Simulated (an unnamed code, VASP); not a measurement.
# Cross-check of Al36N37 (start site: N_i (6-fold void)) between VASP and the unnamed code, part 2 of 2

One calculation is typed for both programs; each brings its own data sets. How far apart do they land? Of the first pair: The structure shown is the start of the unnamed-code relaxation below; VASP solves that cell, so the two are compared at the walk's first step.

VASP 6.6.1 and the unnamed code.

So far. Step 3 (VASP: single point, r2SCAN, start cell, pair 1): The run ends at a pressure of 12.27 GPa, with forces up to 9.9 eV/Å.

## 4. Differences

Known differences besides the potentials themselves: VASP starts from the moments at which the unnamed code ended; VASP keeps PBE cores, the unnamed code makes them for the functional; fixed occupations in the unnamed code, narrow Gaussian smearing in VASP; the cutoff is 500 eV in the unnamed code and 580 eV in VASP (PREC = Accurate, projectors in real space). Total energies have different zeros and are not compared.

Forces on 8 of the 73 atoms, those with the largest forces and the largest differences (eV/Å; atoms numbered as in POSCAR):

```
atom         unnamed x, y, z            VASP x, y, z
Al25  -1.900, -1.392, -0.710  -1.914, -1.388, -0.713
Al33    0.233, 0.181, -1.519    0.264, 0.205, -1.476
Al36   -0.405, -2.676, 0.767   -0.441, -2.670, 0.733
 N55  -0.112, -1.654, -1.917  -0.106, -1.662, -1.926
 N66    4.170, -7.287, 5.230    4.171, -7.300, 5.240
 N70    -4.368, 6.058, 5.359    -4.385, 6.083, 5.383
 N71    2.896, 2.201, -5.534    2.896, 2.214, -5.537
 N73  -3.520, -0.203, -4.699  -3.507, -0.265, -4.738
```

The forces differ by 11 meV/Å r.m.s., which is 0.8 % of the r.m.s. force of 1.335 eV/Å (both taken over all components). Moments aren't recorded for both runs of this pair, so they may hold unlike magnetic states. The cell carries a charge of -3 e against a uniform background, so its pressure also hangs on how the neutralising background is counted, and in a defect's cell a gap may be the spacing between its levels.

## 5. The unnamed code: relaxation, r2SCAN

This run makes the geometry at which the two programs are then compared.

The structure compared here is the end of the unnamed-code relaxation.

This is the run of step 2 again, met here at its other cell.

## 6. VASP: single point, r2SCAN, relaxed atoms in a fixed cell, pair 2

The same cell, functional and mesh now go to VASP, with its own data sets.

Contents of INCAR:

```
SYSTEM = Al36N37
PREC = Accurate
ENCUT = 580
EDIFF = 1E-06
NELM = 200
ISMEAR = 0
SIGMA = 0.01
LREAL = Auto
ALGO = Normal
METAGGA = R2SCAN
LASPH = .TRUE.
NELECT = 296
NBANDS = 200
ISPIN = 2
MAGMOM = 0 0 0 -0 0 0 0.02 -0 0 0 0 0 0 -0 0 0 -0 0 0 0 -0 -0 0 0 0 0 0.02 -0 0 0 0.01 0.01 -0 0 0 0 0.01 0 0 0.04 0 0 0.03 0.04 0.01 -0 0 0.01 0.01 -0 0 0 -0 0.08 0 0 -0 -0 0 0 -0 0 0.03 0.04 -0 0.02 0.03 -0 0 0.03 0.16 0 0.47
LORBIT = 11
LWAVE = .FALSE.
LCHARG = .FALSE.
ISIF = 2
ISYM = 0
NUPDOWN = 2
GGA_COMPAT = .FALSE.
LMIXTAU = .TRUE.
NCORE = 2
```

Contents of POSCAR:

```
Al36N37
1.0
    9.3195655449      0.0000000930      0.0000000000
   -4.6597828449      8.0709804630      0.0000000000
    0.0000000000      0.0000000000      9.9564777200
Al N
36 37
Direct
    0.2169697806      0.1070636305      0.2458169473
    0.1156421353      0.2247446964      0.5012873414
    0.2234457061      0.1099074587      0.7479349058
    0.1149768449      0.2282169730      0.9995532282
    0.2252260136      0.4466184258      0.2508645367
    0.1153680467      0.5588891158      0.5011887279
    0.2121947546      0.4401680311      0.7592789066
    0.1148107111      0.5547985988      0.9995017872
    0.2169545882      0.7777499738      0.2457503688
    0.1069551394      0.8873236749      0.4938116326
    0.2233787330      0.7814500248      0.7479826937
    0.1090435907      0.8885883541      0.9951698095
    0.5568373387      0.1125067214      0.2467790806
    0.4424871124      0.2197344227      0.4980537427
    0.5545749559      0.1111793960      0.7503636148
    0.4432972898      0.2211755814      0.9973461507
    0.5566495318      0.4424655540      0.2527487836
    0.4441202991      0.5560939805      0.5018842044
    0.5567726678      0.4429908382      0.7446746188
    0.4786115447      0.5735417687      0.0052088169
    0.5564870019      0.7824758855      0.2531176805
    0.4425701692      0.8909457777      0.4982442956
    0.5568294445      0.7817662465      0.7447156543
    0.4432172806      0.8902273583      0.9973510785
    0.8958687708      0.1248795435      0.2577877020
    0.7772266955      0.2227100810      0.5038433744
    0.8989166176      0.1270745192      0.7554239839
    0.7814195021      0.2247339093      0.0011503811
    0.8957904456      0.4388788920      0.2575533362
    0.7797851424      0.5544985891      0.4956513616
    0.8987018680      0.4398298168      0.7554210337
    0.7716007922      0.5538248911      0.0067406442
    0.8640822520      0.7659815795      0.2337153251
    0.7798869184      0.8934208013      0.4954602833
    0.8886026137      0.7781539850      0.7406537873
    0.7719297681      0.8860077708      0.0063293606
    0.2211683832      0.1099396655      0.4353199112
    0.1139838862      0.2261039500      0.1915222303
    0.2220044252      0.1113132442      0.9390634996
    0.1194846229      0.2213531455      0.6872781367
    0.2229300590      0.4457406486      0.4411624182
    0.1139609941      0.5553787569      0.1914066832
    0.2392619169      0.4541243502      0.9499914228
    0.1190534608      0.5658237987      0.6871122453
    0.2213449880      0.7795795929      0.4352837448
    0.1007760682      0.8840623347      0.1856350172
    0.2219228002      0.7792420338      0.9391060256
    0.1136473117      0.8905927900      0.6834073628
    0.5563906513      0.1124896232      0.4366974547
    0.4407369573      0.2192818930      0.1889437063
    0.5565525975      0.1125823383      0.9413303558
    0.4434053515      0.2184972449      0.6864090354
    0.5526879952      0.4419233167      0.4438804613
    0.4436752352      0.5557888086      0.2022265651
    0.5514124804      0.4299247659      0.9290390799
    0.4430162480      0.5551928200      0.6907050226
    0.5526196750      0.7793255186      0.4442491253
    0.4406358558      0.8890598445      0.1888773706
    0.5514681228      0.7901167206      0.9290728478
    0.4433958805      0.8922358446      0.6866389939
    0.8948310958      0.1207449732      0.4467258914
    0.7796614565      0.2235506754      0.1915577656
    0.8895949901      0.1096125249      0.9470204094
    0.7704417107      0.2190903943      0.6895726660
    0.8944837063      0.4426921860      0.4463549471
    0.7788376965      0.5323652119      0.2127385040
    0.8895068511      0.4483515767      0.9468858949
    0.7812056430      0.5525488047      0.6863675315
    0.8851834484      0.7766906573      0.4365158964
    0.7789374662      0.9139559222      0.2139708953
    0.9015507957      0.7848313058      0.9237196415
    0.7815096334      0.8961647741      0.6864163211
    0.6998831084      0.6844110303      0.0778155656
```

Contents of KPOINTS:

```
Points of the shifted mesh
1
Reciprocal
 0.2500000000  0.2500000000  0.2500000000 1
```

The projector-augmented-wave data sets are Al and N (PBE family, release 64).

The run is started by

```bash
mpirun -np 8 vasp_std
```

Numbers of over 12 decimals in the logs are rounded to 6 here.

Log:

```text
[banner, memory and clock lines left out]
running    8 mpi-ranks, on    1 nodes
[...]
[... a notice as in an earlier step ...]

 LDA part: xc-table for (None), standard interpolation
 POSCAR, INCAR and KPOINTS ok, starting setup
[...]
entering main loop
       N       E                     dE             d eps       ncg     rms          rms(c)
DAV:   1     0.123744561334E+04    0.12374E+04   -0.15272E+05   800   0.152E+03
DAV:   2    -0.677714553718E+03   -0.19152E+04   -0.18359E+04   984   0.305E+02
DAV:   3    -0.827786657768E+03   -0.15007E+03   -0.14858E+03   968   0.926E+01
DAV:   4    -0.830298303509E+03   -0.25116E+01   -0.25004E+01   960   0.124E+01
DAV:   5    -0.830345727269E+03   -0.47424E-01   -0.47348E-01   992   0.160E+00BRMIX: very serious problems
 the old and the new charge density differ
 old charge density:   293.00000 new  296.00000
    0.546E+01
DAV:   6    -0.694703318686E+03    0.13564E+03   -0.31387E+02   928   0.342E+01    0.241E+01
DAV:   7    -0.667568126973E+03    0.27135E+02   -0.15370E+01   936   0.109E+01    0.137E+01
DAV:   8    -0.694580854701E+03   -0.27013E+02   -0.10676E+01   864   0.103E+01    0.803E+00
DAV:   9    -0.659261918031E+03    0.35319E+02   -0.94301E+00   832   0.843E+00    0.225E+00
[...]
DAV:  21    -0.667008217507E+03    0.18515E-05   -0.28389E-06   616   0.613E-03    0.305E-03
DAV:  22    -0.667008219636E+03   -0.21299E-05   -0.13026E-06   576   0.367E-03    0.999E-04
DAV:  23    -0.667008220114E+03   -0.47786E-06   -0.48071E-07   496   0.175E-03
   1 F= -.66700822E+03 E0= -.66700822E+03  d E =-.128015E-17  mag=     2.0000
```

From OUTCAR (step 6):

```text
  FREE ENERGIE OF THE ION-ELECTRON SYSTEM (eV)
  ---------------------------------------------------
  free  energy   TOTEN  =      -667.0082201143 eV

  energy  without entropy=     -667.0082201143  energy(sigma->0) =     -667.00822011

 magnetization (x)
# of ion       s       p       d       tot
------------------------------------------
    1        0.001   0.001   0.000   0.001
    2        0.001   0.002   0.000   0.003
    3        0.001   0.003   0.000   0.004
    4       -0.001  -0.001   0.000  -0.002
    5        0.003   0.006   0.000   0.010
    6        0.001   0.002   0.000   0.003
    7        0.005   0.021   0.000   0.027
    8       -0.001  -0.001   0.000  -0.002
    9        0.001   0.001   0.000   0.001
   10        0.000   0.001   0.000   0.001
   11        0.001   0.002   0.000   0.003
   12        0.000   0.002   0.000   0.002
   13        0.000   0.000   0.000   0.001
[...]
--------------------------------------------------
tot          0.142   0.965   0.000   1.107
```

The run ends at a pressure of 10.14 GPa, with forces up to 0.041 eV/Å.

## 7. Differences

What differs besides the data sets and the points named for the pairs above, as far as they apply: site moments are counted in spheres of each program's own size. Total energies have different zeros and are not compared.

The two programs side by side:

```
                             quantity  unnamed  VASP  difference
total moment, fixed by the input (μB)    2.00  2.00        0.00
                   moment on N73 (μB)    0.47  0.48        0.00
                   moment on N71 (μB)    0.16  0.15       +0.01
                   moment on N54 (μB)    0.08  0.07        0.00
```

The largest component of a force difference here is 39 meV/Å. The cell carries a charge of -3 e against a uniform background, so its pressure also hangs on how the neutralising background is counted, and in a defect's cell a gap may be the spacing between its levels.

## 8. Outcome

- r.m.s. force difference (single point, r2SCAN, start cell, pair 1): 0.79 % of the r.m.s. force
- difference in moment on N71 (single point, r2SCAN, relaxed atoms in a fixed cell, pair 2): 0.0050 μB

In words: The r.m.s. force difference is 0.79 % of the r.m.s. force (single point, r2SCAN, start cell, pair 1), within the 3 % picked in this series as the mark of a large difference. How closely two codes agree says nothing of how well the functional describes the real material.

[Lines on the potential files, build, host, timing and source positions are cut from VASP's logs without a mark.]

[Logs are printed without paths, hosts, clocks, repeated set-up lines and the standing remarks that a program may print on its own settings, such as how far it seeks lower states.]

[Hosts, paths, dates, database ids (printed as entryN), source tags and the programs' standing remarks are cut or masked in the printed files.]

[VASP runs that did not converge can be left out without a line of their own.]
